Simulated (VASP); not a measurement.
# MgRh: single point with r2SCAN

Crystal: MgRh.

```
CELL_PARAMETERS angstrom
3.17482 0.00000 0.00000
0.00000 3.17482 0.00000
0.00000 0.00000 3.17482
ATOMIC_POSITIONS crystal
Mg 0.00000 0.00000 0.00000
Rh 0.50000 0.50000 0.50000
```

```json
{"Program": "VASP 6.6.1", "Task": "single point", "Functional": "r2SCAN", "Potentials or basis": "VASP PAW PBE potentials, release 64 (Mg, Rh_pv)", "Cutoff": "520 eV", "k mesh": "7 × 7 × 7", "Occupations": "methfessel-paxton, width 0.15 eV", "Spin": "no spin polarisation", "Dipole correction": "no", "Further INCAR settings": "ALGO = Normal; EDIFF = 1e-06; NBANDS = 16"}
```

| Item | Value |
| --- | --- |
| Pressure | -8.7 GPa |

Levels at points of the mesh, in eV from the Fermi level:
| k point | band 5 | band 6 | band 7 | band 8 | band 9 | band 10 | band 11 | band 12 | band 13 | band 14 |
| --- | --- | --- | --- | --- | --- | --- | --- | --- | --- | --- |
| (0.00, 0.00, 0.00) | -2.84 | -2.84 | -0.44 | -0.44 | -0.44 | 8.33 | 8.33 | 8.33 | 11.38 | 11.38 |

It took 20 s on 1 thread of Intel(R) Xeon(R) Platinum 8488C (Sapphire Rapids), on a shared host, peak memory 0.14 GiB.

Caveat: the PAW data sets were made with another functional, which shifts forces and pressure a little.
